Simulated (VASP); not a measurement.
# YNi2B2C: how numerical settings change the zone-centre modes, part 3 of 3

Aim: test the modes of YNi2B2C against the numerical settings. The starting structure is a computed structure from the Materials Project.

VASP 6.6.1.

Results so far: reference A2u (3) 1305.3 cm⁻¹; a 5×5×5 mesh A2u (3) 1304.4 cm⁻¹.

## 4. Modes with a cutoff of 400 eV

Level of this step: LDA, DFT+U (Ni d 6.2 eV), spin-polarised from a ferromagnetic start; plane waves and PAW (Y_sv, Ni, C, B) (VASP).

Against step 2 the input has ENCUT = 400.

INCAR

```
SYSTEM = YNi2B2C
PREC = Accurate
ENCUT = 400
EDIFF = 1E-08
NELM = 100
ISMEAR = 0
SIGMA = 0.05
LREAL = .FALSE.
ALGO = Normal
GGA = CA
NBANDS = 31
ISPIN = 2
MAGMOM = 0 1 1 0 0 0
LDAU = .TRUE.
LDAUTYPE = 2
LDAUL = -1 2 -1 -1
LDAUU = 0 6.2 0 0
LDAUJ = 0 0 0 0
LDAUPRINT = 1
LASPH = .TRUE.
LMAXMIX = 4
LORBIT = 11
LWAVE = .FALSE.
LCHARG = .FALSE.
KPAR = 8
IBRION = 6
NFREE = 2
POTIM = 0.015
NSW = 1
ISIF = 2
```

POSCAR

```
YNi2B2C
1.0
   -3.5209732691      0.0000000000      0.0000000000
    0.0000000000      3.5209732691      0.0000000000
    1.7604866346     -1.7604866346     -4.7507306791
Y Ni C B
1 2 1 2
Direct
    0.5000000000      0.5000000000      0.0000000000
    0.2500000000      0.7500000000      0.5000000000
    0.7500000000      0.2500000000      0.5000000000
    0.0000000000      0.0000000000      0.0000000000
    0.1564057319      0.1564057319      0.3128114639
    0.8435942681      0.8435942681      0.6871885361
```

KPOINTS

```
Automatic mesh
0
Gamma
8 8 8
0 0 0
```

PAW data sets: Y_sv, Ni, C and B (LDA family, release 64).

Command:

```bash
$ mpirun -np 8 vasp_std
```

Output:

```text
[... set-up lines as in an earlier step ...]
 entering main loop
       N       E                     dE             d eps       ncg     rms          rms(c)
DAV:   1     0.246324846628E+03    0.24632E+03   -0.16039E+04  7340   0.130E+03
DAV:   2    -0.228526423376E+02   -0.26918E+03   -0.25468E+03  7638   0.321E+02
DAV:   3    -0.476316218948E+02   -0.24779E+02   -0.24224E+02  9806   0.104E+02
DAV:   4    -0.486212747480E+02   -0.98965E+00   -0.98436E+00 10236   0.176E+01
[...]
DAV:  18    -0.416199135141E+02   -0.23455E-07   -0.54038E-07  9294   0.685E-03    0.172E-03
DAV:  19    -0.416199135613E+02   -0.47249E-07   -0.16768E-07 11205   0.504E-03    0.896E-04
DAV:  20    -0.416199135621E+02   -0.78262E-09   -0.38214E-08  7219   0.164E-03
   1 F= -.41619914E+02 E0= -.41618824E+02  d E =-.217831E-02  mag=     0.0000
[... from here on, the cycles between the ionic steps are left out ...]
   2 F= -.41618873E+02 E0= -.41617783E+02  d E =-.218037E-02  mag=     0.0000
   3 F= -.41618873E+02 E0= -.41617783E+02  d E =-.218038E-02  mag=    -0.0000
   4 F= -.41619117E+02 E0= -.41618026E+02  d E =-.218186E-02  mag=    -0.0000
   5 F= -.41619117E+02 E0= -.41618026E+02  d E =-.218187E-02  mag=    -0.0000
   6 F= -.41618456E+02 E0= -.41617357E+02  d E =-.219658E-02  mag=     0.0000
   7 F= -.41618456E+02 E0= -.41617358E+02  d E =-.219658E-02  mag=     0.0000
   8 F= -.41618793E+02 E0= -.41617696E+02  d E =-.219435E-02  mag=     0.0000
   9 F= -.41618793E+02 E0= -.41617696E+02  d E =-.219435E-02  mag=    -0.0000
  10 F= -.41619042E+02 E0= -.41617952E+02  d E =-.218172E-02  mag=     0.0000
  11 F= -.41619042E+02 E0= -.41617952E+02  d E =-.218173E-02  mag=    -0.0000
  12 F= -.41614336E+02 E0= -.41613246E+02  d E =-.218061E-02  mag=    -0.0000
  13 F= -.41614336E+02 E0= -.41613246E+02  d E =-.218061E-02  mag=    -0.0000
  14 F= -.41618786E+02 E0= -.41617695E+02  d E =-.218168E-02  mag=    -0.0000
  15 F= -.41618786E+02 E0= -.41617695E+02  d E =-.218168E-02  mag=     0.0000
  16 F= -.41616641E+02 E0= -.41615635E+02  d E =-.201179E-02  mag=    -0.0000
  17 F= -.41616653E+02 E0= -.41615523E+02  d E =-.226093E-02  mag=    -0.0000
 Finite differences progress:
  Degree of freedom:   8/  8
  Displacement:        2/  2
  Total:              16/ 16
```

Run time: 4.1 min. Hardware: 8 MPI ranks of Intel Xeon 6975P-C (Granite Rapids), shared host; peak memory 5 GiB; 29 min of CPU time.

From OUTCAR (step 4):

```text
  Total       -0.2862446     -0.2862446     -0.8121654      0.0000000     -0.0000000      0.0000000
  in kB       -7.7868550     -7.7868550    -22.0937374      0.0000000     -0.0000000      0.0000000
  external PRESSURE =     -12.5558158 kB  Pullay stress =       0.0000000 kB

 POSITION                                       TOTAL-FORCE (eV/Angst)
 -----------------------------------------------------------------------------------
     -1.76049      1.76049      0.00000         0.000000     -0.000000     -0.003973
      0.00000      1.76049     -2.37537         0.000000     -0.000000     -0.033387
     -1.76049     -0.00000     -2.37537         0.000000     -0.000000     -0.033387
      0.00000      0.00000      0.00000         0.000000     -0.000000     -0.325277
      0.00000     -0.00000     -1.50108        -0.000000      0.000000      0.424596
     -1.76049      1.76049     -3.26465         0.000000     -0.000000     -0.028572
 -----------------------------------------------------------------------------------
    total drift:                               -0.000002      0.000002      0.000016

  FREE ENERGIE OF THE ION-ELECTRON SYSTEM (eV)
  ---------------------------------------------------
  free  energy   TOTEN  =       -41.6166530934 eV

  energy  without entropy=      -41.6143921665  energy(sigma->0) =      -41.61552263

 magnetization (x)
# of ion       s       p       d       f       tot
--------------------------------------------------
    1        0.000  -0.000  -0.000  -0.000   0.000
    2       -0.000   0.000  -0.000   0.000  -0.000
    3       -0.000   0.000  -0.000   0.000  -0.000
    4        0.000   0.000   0.000   0.000   0.000
    5       -0.000  -0.000   0.000   0.000  -0.000
    6       -0.000  -0.000   0.000   0.000  -0.000
--------------------------------------------------
tot          0.000  -0.000  -0.000  -0.000  -0.000

[... 1 part as in an earlier step ...]

[... 2 further parts left out ...]
[key lines of the parts left out:]
E-fermi :   7.8050
```

With a cutoff of 400 eV the modes are at the top A2u (3) 1305.3, A1g 878.0 cm⁻¹, at the bottom A2u (1) 179.9, Eu (1) 143.7 cm⁻¹, with 6 more of the listed ones between; the largest shift is +0.7 cm⁻¹, in Eg (2), from the reference.

## 5. Modes with a 10×10×10 mesh

Against step 2 the input has a 10×10×10 mesh.

INCAR, as its differences from that of step 4:

```diff
@@ -2,3 +2,3 @@
 PREC = Accurate
-ENCUT = 400
+ENCUT = 520
 EDIFF = 1E-08
```

POSCAR is that of step 4.

KPOINTS

```
Automatic mesh
0
Gamma
10 10 10
0 0 0
```

Command:

```bash
$ mpirun -np 8 vasp_std
```

Output:

```text
[... set-up lines as in an earlier step ...]
 entering main loop
       N       E                     dE             d eps       ncg     rms          rms(c)
DAV:   1     0.282900050408E+03    0.28290E+03   -0.18936E+04 12664   0.157E+03
DAV:   2    -0.180970712784E+02   -0.30100E+03   -0.28458E+03 12956   0.363E+02
DAV:   3    -0.473688715302E+02   -0.29272E+02   -0.28504E+02 16388   0.118E+02
DAV:   4    -0.486552144044E+02   -0.12863E+01   -0.12780E+01 18000   0.208E+01
[...]
DAV:  18    -0.416374454117E+02   -0.21291E-07   -0.47660E-07 16173   0.630E-03    0.152E-03
DAV:  19    -0.416374454775E+02   -0.65758E-07   -0.13394E-07 19730   0.446E-03    0.104E-03
DAV:  20    -0.416374454780E+02   -0.54706E-09   -0.37038E-08 12007   0.189E-03
   1 F= -.41637445E+02 E0= -.41636193E+02  d E =-.250501E-02  mag=     0.0000
[... from here on, the cycles between the ionic steps are left out ...]
   2 F= -.41636387E+02 E0= -.41635136E+02  d E =-.250077E-02  mag=     0.0000
   3 F= -.41636387E+02 E0= -.41635136E+02  d E =-.250077E-02  mag=    -0.0000
   4 F= -.41636644E+02 E0= -.41635390E+02  d E =-.250620E-02  mag=    -0.0000
   5 F= -.41636644E+02 E0= -.41635390E+02  d E =-.250619E-02  mag=    -0.0000
   6 F= -.41635974E+02 E0= -.41634725E+02  d E =-.249751E-02  mag=     0.0000
   7 F= -.41635973E+02 E0= -.41634724E+02  d E =-.249751E-02  mag=    -0.0000
   8 F= -.41636300E+02 E0= -.41635051E+02  d E =-.249673E-02  mag=    -0.0000
   9 F= -.41636300E+02 E0= -.41635051E+02  d E =-.249673E-02  mag=     0.0000
  10 F= -.41636592E+02 E0= -.41635345E+02  d E =-.249561E-02  mag=    -0.0000
  11 F= -.41636592E+02 E0= -.41635345E+02  d E =-.249560E-02  mag=    -0.0000
  12 F= -.41631861E+02 E0= -.41630608E+02  d E =-.250559E-02  mag=    -0.0000
  13 F= -.41631861E+02 E0= -.41630608E+02  d E =-.250559E-02  mag=    -0.0000
  14 F= -.41636308E+02 E0= -.41635056E+02  d E =-.250343E-02  mag=    -0.0000
  15 F= -.41636308E+02 E0= -.41635056E+02  d E =-.250343E-02  mag=    -0.0000
  16 F= -.41633524E+02 E0= -.41632250E+02  d E =-.254794E-02  mag=    -0.0000
  17 F= -.41634834E+02 E0= -.41633631E+02  d E =-.240556E-02  mag=     0.0000
 Finite differences progress:
  Degree of freedom:   8/  8
  Displacement:        2/  2
  Total:              16/ 16
```

Elapsed: 12 min, on 8 MPI ranks; peak memory 11 GiB.

From OUTCAR (step 5):

```text
  Total        0.1829487      0.1829487     -0.5884088      0.0000000     -0.0000000      0.0000000
  in kB        4.9768430      4.9768430    -16.0067773      0.0000000     -0.0000000      0.0000000
  external PRESSURE =      -2.0176971 kB  Pullay stress =       0.0000000 kB

 POSITION                                       TOTAL-FORCE (eV/Angst)
 -----------------------------------------------------------------------------------
     -1.76049      1.76049      0.00000         0.000000     -0.000000     -0.004611
      0.00000      1.76049     -2.37537         0.000000     -0.000000     -0.033234
     -1.76049     -0.00000     -2.37537         0.000000     -0.000000     -0.033234
      0.00000      0.00000      0.00000         0.000000     -0.000000     -0.325632
      0.00000     -0.00000     -1.50108        -0.000000      0.000000      0.382012
     -1.76049      1.76049     -3.26465        -0.000000      0.000000      0.014699
 -----------------------------------------------------------------------------------
    total drift:                                0.000000     -0.000000     -0.000006

  FREE ENERGIE OF THE ION-ELECTRON SYSTEM (eV)
  ---------------------------------------------------
  free  energy   TOTEN  =       -41.6348336338 eV

  energy  without entropy=      -41.6324280714  energy(sigma->0) =      -41.63363085

 magnetization (x)
# of ion       s       p       d       f       tot
--------------------------------------------------
    1        0.000   0.000   0.000   0.000   0.000
    2       -0.000   0.000   0.000   0.000   0.000
    3       -0.000   0.000   0.000   0.000   0.000
    4       -0.000  -0.000   0.000   0.000  -0.000
    5       -0.000  -0.000   0.000   0.000  -0.000
    6       -0.000  -0.000   0.000   0.000  -0.000
--------------------------------------------------
tot         -0.000   0.000   0.000   0.000   0.000

[... 1 part as in an earlier step ...]

[... 2 further parts left out ...]
[key lines of the parts left out:]
E-fermi :   7.8613
```

With a 10×10×10 mesh the modes are at the top A2u (3) 1306.0, A1g 877.4 cm⁻¹, at the bottom A2u (1) 181.1, Eu (1) 145.8 cm⁻¹, with 6 more of the listed ones between; the largest shift is +5.1 cm⁻¹, in Eu (3), from the reference.

## 6. Modes with a smearing width of 0.02 eV

Against step 2 the input has SIGMA = 0.02.

INCAR, as its differences from that of step 5:

```diff
@@ -6,3 +6,3 @@
 ISMEAR = 0
-SIGMA = 0.05
+SIGMA = 0.02
 LREAL = .FALSE.
```

POSCAR is that of step 5.

KPOINTS

```
Automatic mesh
0
Gamma
8 8 8
0 0 0
```

Command:

```bash
$ mpirun -np 8 vasp_std
```

Output:

```text
[... set-up lines as in an earlier step ...]
 entering main loop
       N       E                     dE             d eps       ncg     rms          rms(c)
DAV:   1     0.282183569409E+03    0.28218E+03   -0.18960E+04  7324   0.158E+03
DAV:   2    -0.183733823556E+02   -0.30056E+03   -0.28458E+03  7484   0.362E+02
DAV:   3    -0.473792150372E+02   -0.29006E+02   -0.28209E+02  9582   0.117E+02
DAV:   4    -0.486564478128E+02   -0.12772E+01   -0.12684E+01 10273   0.207E+01
[...]
DAV:  19    -0.416352158216E+02   -0.93413E-07   -0.25217E-07 10763   0.584E-03    0.118E-03
DAV:  20    -0.416352158318E+02   -0.10160E-07   -0.79288E-08  8135   0.257E-03    0.943E-04
DAV:  21    -0.416352158372E+02   -0.53828E-08   -0.15528E-08  4684   0.114E-03
   1 F= -.41635216E+02 E0= -.41634933E+02  d E =-.566049E-03  mag=     0.0005
[... from here on, the cycles between the ionic steps are left out ...]
   2 F= -.41634176E+02 E0= -.41633891E+02  d E =-.570049E-03  mag=     0.0001
   3 F= -.41634176E+02 E0= -.41633891E+02  d E =-.570064E-03  mag=     0.0000
   4 F= -.41634424E+02 E0= -.41634142E+02  d E =-.562527E-03  mag=     0.0000
   5 F= -.41634424E+02 E0= -.41634142E+02  d E =-.562520E-03  mag=     0.0000
   6 F= -.41633759E+02 E0= -.41633477E+02  d E =-.564788E-03  mag=     0.0000
   7 F= -.41633757E+02 E0= -.41633475E+02  d E =-.564791E-03  mag=     0.0000
   8 F= -.41634090E+02 E0= -.41633812E+02  d E =-.557265E-03  mag=     0.0000
   9 F= -.41634090E+02 E0= -.41633812E+02  d E =-.557263E-03  mag=     0.0000
  10 F= -.41634343E+02 E0= -.41634059E+02  d E =-.569073E-03  mag=    -0.0000
  11 F= -.41634343E+02 E0= -.41634059E+02  d E =-.569073E-03  mag=     0.0000
  12 F= -.41629636E+02 E0= -.41629352E+02  d E =-.566578E-03  mag=    -0.0000
  13 F= -.41629636E+02 E0= -.41629352E+02  d E =-.566575E-03  mag=     0.0000
  14 F= -.41634089E+02 E0= -.41633806E+02  d E =-.566227E-03  mag=     0.0000
  15 F= -.41634089E+02 E0= -.41633806E+02  d E =-.566230E-03  mag=     0.0000
  16 F= -.41631978E+02 E0= -.41631746E+02  d E =-.464031E-03  mag=    -0.0000
  17 F= -.41632017E+02 E0= -.41631728E+02  d E =-.577307E-03  mag=    -0.0000
 Finite differences progress:
  Degree of freedom:   8/  8
  Displacement:        2/  2
  Total:              16/ 16
```

The job ended after 7.2 min (8 MPI ranks; peak memory 6.5 GiB; 51 min of CPU time).

Parts of OUTCAR (step 6):

```text
  Total        0.1402916      0.1402916     -0.4802331      0.0000000     -0.0000000      0.0000000
  in kB        3.8164222      3.8164222    -13.0640203      0.0000000     -0.0000000      0.0000000
  external PRESSURE =      -1.8103919 kB  Pullay stress =       0.0000000 kB

 POSITION                                       TOTAL-FORCE (eV/Angst)
 -----------------------------------------------------------------------------------
     -1.76049      1.76049      0.00000         0.000000     -0.000000     -0.003882
      0.00000      1.76049     -2.37537         0.000000     -0.000000     -0.033274
     -1.76049     -0.00000     -2.37537         0.000000     -0.000000     -0.033274
      0.00000      0.00000      0.00000         0.000000     -0.000000     -0.325650
      0.00000     -0.00000     -1.50108        -0.000000      0.000000      0.415908
     -1.76049      1.76049     -3.26465         0.000000     -0.000000     -0.019827
 -----------------------------------------------------------------------------------
    total drift:                                0.000000     -0.000000     -0.000007

  FREE ENERGIE OF THE ION-ELECTRON SYSTEM (eV)
  ---------------------------------------------------
  free  energy   TOTEN  =       -41.6320168042 eV

  energy  without entropy=      -41.6314394975  energy(sigma->0) =      -41.63172815

 magnetization (x)
# of ion       s       p       d       f       tot
--------------------------------------------------
    1       -0.000  -0.000  -0.000   0.000  -0.000
    2       -0.000  -0.000  -0.000   0.000  -0.000
    3       -0.000  -0.000  -0.000   0.000  -0.000
    4        0.000  -0.000   0.000   0.000  -0.000
    5       -0.000  -0.000   0.000   0.000  -0.000
    6       -0.000  -0.000   0.000   0.000  -0.000
--------------------------------------------------
tot         -0.000  -0.000  -0.000   0.000  -0.000

[... 2 parts as in an earlier step ...]

[... 1 further part left out ...]
[key lines of the parts left out:]
E-fermi :   7.7951
```

With a smearing width of 0.02 eV the modes are at the top A2u (3) 1305.7, A1g 867.0 cm⁻¹, at the bottom A2u (1) 179.3, Eu (1) 143.5 cm⁻¹, with 6 more of the listed ones between; the largest shift is -11.0 cm⁻¹, in A1g, from the reference.

## 7. All runs side by side

```
                        run  A2u (3)    A1g  Eg (2)  Eu (3)  Eg (1)    B1g  A2u (1)  Eu (1)  core minutes
                  reference   1305.3  878.0   531.6   523.1   244.6  206.0    179.5   143.4          49.7
               a 5×5×5 mesh   1304.4  890.9   535.6   524.5   251.4  216.1    185.7   136.4          22.8
         a cutoff of 400 eV   1305.3  878.0   532.3   523.8   244.8  205.8    179.9   143.7          33.1
            a 10×10×10 mesh   1306.0  877.4   532.6   528.2   246.6  210.6    181.1   145.8          97.5
a smearing width of 0.02 eV   1305.7  867.0   532.7   523.1   245.5  206.4    179.3   143.5          57.9
```

Modes are in cm⁻¹, degenerate ones as one, matched between runs by symmetry and order. A number in brackets counts the listed modes of one symmetry from the lowest. The symmetry labels come from an automatic analysis and can be wrong where levels nearly coincide. Between the highest four and the lowest four, 2 more are left out. Core minutes are wall time times ranks of the run shown, on a shared host.

## 8. What came out

* A2u (3), reference: 1305.3 cm⁻¹
* Eu (1), reference: 143.4 cm⁻¹
* A2u (3), a 5×5×5 mesh: 1304.4 cm⁻¹
* Eu (1), a 5×5×5 mesh: 136.4 cm⁻¹
* A2u (3), a cutoff of 400 eV: 1305.3 cm⁻¹
* Eu (1), a cutoff of 400 eV: 143.7 cm⁻¹
* A2u (3), a 10×10×10 mesh: 1306.0 cm⁻¹
* Eu (1), a 10×10×10 mesh: 145.8 cm⁻¹
* A2u (3), a smearing width of 0.02 eV: 1305.7 cm⁻¹
* Eu (1), a smearing width of 0.02 eV: 143.5 cm⁻¹

**Reading.** The largest change comes with a 5×5×5 mesh: +12.9 cm⁻¹ in A1g. On finer settings the modes change by up to +5.1 cm⁻¹ in Eu (3) with a 10×10×10 mesh. These runs have no gap; if the crystal is a semiconductor, they miss the splitting of its polar modes and hang more on mesh and smearing. Other changes move the modes by more: +12.9 cm⁻¹ in A1g with a 5×5×5 mesh and -11.0 cm⁻¹ in A1g with a smearing width of 0.02 eV. Further runs on this material are not shown.

[Lines on the potential files, build, host, timing and source positions are cut from VASP's logs without a mark.]

[Logs are printed without paths, hosts, clocks, repeated set-up lines and the standing remarks that a program may print on its own settings, such as how far it seeks lower states.]

[Hosts, paths, dates, database ids (printed as entryN), source tags and the programs' standing remarks are cut or masked in the printed files.]
